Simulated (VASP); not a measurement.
VCrMo, 3 atoms in the cell. Symmetry: Fmm2, No. 42, orthorhombic system. The conventional cell has a = 3.018 Å, b = 4.356 Å, c = 12.485 Å, α = 90.00°, β = 90.00°, γ = 90.00°. V (site symmetry mm2) is surrounded by 2 Cr at 2.46 Å and 4 V at 2.65 Å and 2 Mo at 2.68 Å. Around Cr (site symmetry mm2) lie 2 V at 2.46 Å and 2 Mo at 2.58 Å and 4 Cr at 2.65 Å. Mo (site symmetry mm2) is surrounded by 2 Cr at 2.58 Å and 4 Mo at 2.65 Å and 2 V at 2.68 Å. The cell comes from a database or a generator and needn't be the stable form of this composition.

| Item | Value |
| --- | --- |
| Program | VASP 6.6.1 |
| Task | single point |
| Functional | PBEsol |
| Potentials or basis | VASP PAW PBE potentials, release 64 (V_sv, Cr_pv, Mo_sv) |
| Cutoff | 520 eV |
| k mesh | 3 × 1 × 1, shifted |
| Occupations | gaussian, width 0.1 eV |
| Spin | no spin polarisation |
| Dipole correction | no |
| Further INCAR settings | ALGO = Fast; EDIFF = 1e-07; NBANDS = 26; ISYM = 0 |

Potentials or basis: VASP PAW PBE potentials, release 64 (V_sv, Cr_pv, Mo_sv).

Launch:

```sh
$ cat potpaw_PBE.64/V_sv/POTCAR potpaw_PBE.64/Cr_pv/POTCAR potpaw_PBE.64/Mo_sv/POTCAR > POTCAR
$ mpirun -np 1 vasp_std > vasp.out
```

Hardware: 1 thread of Intel(R) Xeon(R) Platinum 8259CL CPU @ 2.50GHz (Skylake/Cascade Lake) (shared host).

Problem. How long does it take, and how much memory?

Solution. It took 19 s on 1 thread of Intel(R) Xeon(R) Platinum 8259CL CPU @ 2.50GHz (Skylake/Cascade Lake) (shared host), peak memory 0.2 GiB. Counts: scf iterations 21, k points 2.
